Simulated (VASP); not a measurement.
# B16P16H (a cell with a defect) in VASP: further runs, part 2 of 2

VASP 6.6.1.

## Step 3: Single point, LDA

File INCAR:

```
SYSTEM = B16P16H
PREC = Accurate ; ENCUT = 420
EDIFF = 1E-6 ; ISMEAR = -1
SIGMA = 0.01 ; LREAL = Auto
LASPH = .True. ; NELM = 120
ALGO = Normal ; ISIF = 2
LWAVE = .False. ; LCHARG = .False.
NELECT = 128.0 ; NBANDS = 86
GGA_COMPAT = .False.
```

File KPOINTS:

```
Automatic mesh
0
Gamma
  1 1 1
  0.25 0.25 0.25
```

File POSCAR:

```
B16P16H
1.0
   -4.5480984000      4.5480984000     -4.5480984000
    4.5480984000      4.5480984000      4.5480984000
    4.5480984000     -4.5480984000     -4.5480984000
B P H
16 16 1
Direct
    0.0031151200     -0.0032730000     -0.0028564300
    0.0077155900      0.2562541700      0.7523043800
    0.0083355000      0.5061160200      0.5024292800
    0.0066807400      0.7563761200      0.2513621500
    0.2580254100      0.0062765300      0.7511912600
    0.2581021900      0.2569107400      0.5066320100
    0.2581197100      0.5406299400      0.2519867800
    0.2580465700      0.7600930300     -0.0013146100
    0.5095722200      0.0081508600      0.5028986700
    0.5130241200      0.2511258800      0.2520769500
    0.5083059000      0.5065740200      0.0025945100
    0.5077292400      0.7558714400      0.7521215600
    0.7595591100      0.0047381400      0.2517339800
    0.7575436100      0.2549005300      0.0007368600
    0.7567230400      0.5035158300      0.7503988600
    0.7583724000      0.7553954200      0.5012154800
    0.0090305600      0.0058263000      0.7516947100
    0.0065907800      0.2556126400      0.5015400100
    0.0029674000      0.5064855300      0.2513815500
    0.0053313500      0.7499285500     -0.0008916200
    0.2580388400      0.0041018500      0.5016442000
    0.2579683300      0.2167797800      0.2515524300
    0.2579422200      0.5127880500     -0.0051115500
    0.2580344900      0.7573370600      0.7500127100
    0.5109614200      0.0024633600      0.2518147600
    0.5070018000      0.2547580100      0.0007186700
    0.5095865700      0.5071353400      0.7530239500
    0.5130786300      0.7620422700      0.5065826800
    0.7579554500      0.0055729700      0.0023742400
    0.7580437400      0.2560716600      0.7518555000
    0.7580272900      0.5055734900      0.5024332000
    0.7581301000      0.7559190000      0.2518580500
    0.2637917700      0.3717601200      0.1807047600
```

Potentials or basis: VASP PAW LDA potentials, release 64 (B, P, H).

Launch:

```console
> cat potpaw_LDA.64/B/POTCAR potpaw_LDA.64/P/POTCAR potpaw_LDA.64/H/POTCAR > POTCAR
> mpirun -np 1 vasp_std > vasp.out
```

OUTCAR:

```text
SYSTEM = B16P16H
   PREC = Accurate
   ENCUT = 420
   EDIFF = 1E-6
   ISMEAR = -1
   LREAL = Auto
   LASPH = .True.
   NELM = 120
   ISIF = 2
   NELECT = 128.0

 ion  position               nearest neighbor table
   1  0.003  0.997  0.997-  22 1.93  20 1.96  29 1.97  17 1.97
   2  0.008  0.256  0.752-  30 1.97  23 1.97  18 1.97  17 1.97
   3  0.008  0.506  0.502-  19 1.96  24 1.97  18 1.97  31 1.97
   4  0.007  0.756  0.251-  32 1.96  19 1.96  20 1.97  21 1.97
   5  0.258  0.006  0.751-  24 1.96  21 1.96  26 1.96  17 1.96
   6  0.258  0.257  0.507-  22 1.93  27 1.96  18 1.96  21 1.98
   7  0.258  0.541  0.252-  33 1.28  19 1.94  28 1.94  23 1.96  22 2.55
   8  0.258  0.760  0.999-  23 1.94  24 1.95  20 1.97  25 1.97
   9  0.510  0.008  0.503-  30 1.96  28 1.96  25 1.97  21 1.97
  10  0.513  0.251  0.252-  22 1.93  25 1.95  31 1.97  26 1.97
  11  0.508  0.507  0.003-  32 1.97  23 1.97  27 1.97  26 1.98
  12  0.508  0.756  0.752-  28 1.96  24 1.97  27 1.97  29 1.97
  13  0.760  0.005  0.252-  25 1.95  32 1.96  29 1.96  18 1.96
  14  0.758  0.255  0.001-  19 1.96  30 1.96  29 1.97  26 1.97
  15  0.757  0.504  0.750-  20 1.95  30 1.96  31 1.96  27 1.96
  16  0.758  0.755  0.501-  28 1.96  32 1.97  31 1.97  17 1.97
[... 249 lines left out ...]
      2      -6.9328      2.00000
      3      -6.8249      2.00000
      4      -6.8174      2.00000
      5      -5.0043      2.00000
      6      -4.5621      2.00000
[... 68 lines left out ...]
     75       9.9573      0.00000
     76      10.0587      0.00000
 [bands above 76 left out]

------------------------ aborting loop because EDIFF is reached ----------------------------------------

  FORCE on cell =-STRESS in cart. coord.  units (eV):
  Direction    XX          YY          ZZ          XY          YZ          ZX
  --------------------------------------------------------------------------------------
  -------------------------------------------------------------------------------------
  Total      -19.9360584    -19.7154709    -19.6948391      2.7774406      2.7601489      2.7674561
  in kB      -84.8790151    -83.9398502    -83.8520089     11.8251269     11.7515064     11.7826174
  external PRESSURE =     -84.2236247 kB  Pullay stress =       0.0000000 kB

 VOLUME and BASIS-vectors are now :
 -----------------------------------------------------------------------------
  energy-cutoff  :      420.00
  volume of cell :      376.31
      direct lattice vectors                 reciprocal lattice vectors
    -4.548098400  4.548098400 -4.548098400     0.000000000  0.109936056 -0.109936056
     4.548098400  4.548098400  4.548098400     0.109936056  0.109936056  0.000000000
     4.548098400 -4.548098400 -4.548098400     0.109936056  0.000000000 -0.109936056

 POSITION                                       TOTAL-FORCE (eV/Angst)
 -----------------------------------------------------------------------------------
      9.05415      0.01227     -0.01606         0.003883      0.005809     -0.026255
      4.55193     -2.22099     -2.29118         0.003646      0.001661      0.006033
      4.54905      0.05468     -0.02114         0.000471      0.001233      0.000806
      4.55291      2.32724      2.26647         0.002006     -0.005563      0.002919
      2.27151     -2.21442     -4.56147        -0.002918     -0.001473     -0.000612
      2.29879      0.03812     -2.30963        -0.037531     -0.001656     -0.000742
[... 25 lines left out ...]
      1.13542      5.74057     -1.15553         0.002004      0.009121      0.003377
      1.31291      2.06869     -0.33081        -0.077341      0.048073      0.040191
 -----------------------------------------------------------------------------------
    total drift:                               -0.000068     -0.004547      0.000594

  FREE ENERGIE OF THE ION-ELECTRON SYSTEM (eV)
  ---------------------------------------------------
  free  energy   TOTEN  =      -237.3369720617 eV

  energy  without entropy=     -237.3369720617  energy(sigma->0) =     -237.33697206
```

OSZICAR:

```text
N       E                     dE             d eps       ncg     rms          rms(c)
DAV:   1     0.315420953022E+03    0.31542E+03   -0.50005E+04   172   0.113E+03
DAV:   2    -0.216735515095E+03   -0.53216E+03   -0.49886E+03   210   0.207E+02
DAV:   3    -0.250272060757E+03   -0.33537E+02   -0.32996E+02   216   0.488E+01
DAV:   4    -0.250862818713E+03   -0.59076E+00   -0.58802E+00   208   0.737E+00
DAV:   5    -0.250877435948E+03   -0.14617E-01   -0.14602E-01   200   0.108E+00    0.297E+01
DAV:   6    -0.239413740603E+03    0.11464E+02   -0.22868E+01   200   0.113E+01    0.159E+01
DAV:   7    -0.237505390866E+03    0.19083E+01   -0.50091E+00   208   0.541E+00    0.448E+00
DAV:   8    -0.237337876060E+03    0.16751E+00   -0.41654E-01   202   0.183E+00    0.137E+00
DAV:   9    -0.237337571697E+03    0.30436E-03   -0.36379E-02   192   0.527E-01    0.293E-01
DAV:  10    -0.237336901685E+03    0.67001E-03   -0.40219E-03   200   0.177E-01    0.790E-02
DAV:  11    -0.237336960900E+03   -0.59215E-04   -0.14985E-04   216   0.363E-02    0.512E-02
DAV:  12    -0.237336971114E+03   -0.10213E-04   -0.13775E-05   208   0.112E-02    0.244E-02
DAV:  13    -0.237336972062E+03   -0.94814E-06   -0.49565E-06   184   0.587E-03
   1 F= -.23733697E+03 E0= -.23733697E+03  d E =-.412243E-12
```

Wall time 49 s (1 thread of Intel Xeon Platinum 8375C at 2.90GHz (Ice Lake), shared host); peak memory 0.3 GiB.

What came out:

- Free energy: -237.3370 eV
- Largest force: 0.100 eV/Å

Forces in eV/Å, atoms in the order of the input:
```
B    0.004  0.006 -0.026
B    0.004  0.002  0.006
B    0.000  0.001  0.001
B    0.002 -0.006  0.003
B   -0.003 -0.001 -0.001
B   -0.038 -0.002 -0.001
B    0.083  0.017  0.021
B   -0.007 -0.005 -0.006
B   -0.001  0.000 -0.007
B    0.006 -0.023  0.009
B    0.004  0.005  0.000
B    0.001  0.000  0.000
B    0.002 -0.007  0.003
B    0.003  0.006  0.000
B    0.002  0.004 -0.006
B    0.000  0.002  0.002
P   -0.006  0.001 -0.004
P    0.001 -0.004  0.001
P    0.006  0.032  0.006
P    0.002  0.005  0.010
P    0.008 -0.001 -0.003
P   -0.018 -0.064 -0.063
P    0.016 -0.017 -0.018
P    0.006 -0.005 -0.004
P    0.002  0.008  0.003
P   -0.005 -0.005  0.000
P    0.000 -0.001 -0.002
P    0.004  0.006  0.031
P   -0.002 -0.009 -0.001
P    0.000  0.000  0.008
P   -0.003 -0.002 -0.006
P    0.002  0.009  0.003
H   -0.077  0.048  0.040
```

Levels at points of the mesh, in eV from the Fermi level:
```tsv
k point	band 62	band 63	band 64	band 65	band 66	band 67
(0.25, 0.25, 0.25)	-0.30	-0.30	-0.28	1.77	2.94	3.11
```

Caveat: the k points lie up to 0.98 Å⁻¹ apart; the cell carries a net charge on a neutralising background, which shifts energy and pressure; the cell is charged against a uniform background, so pressure and absolute levels hang on convention.
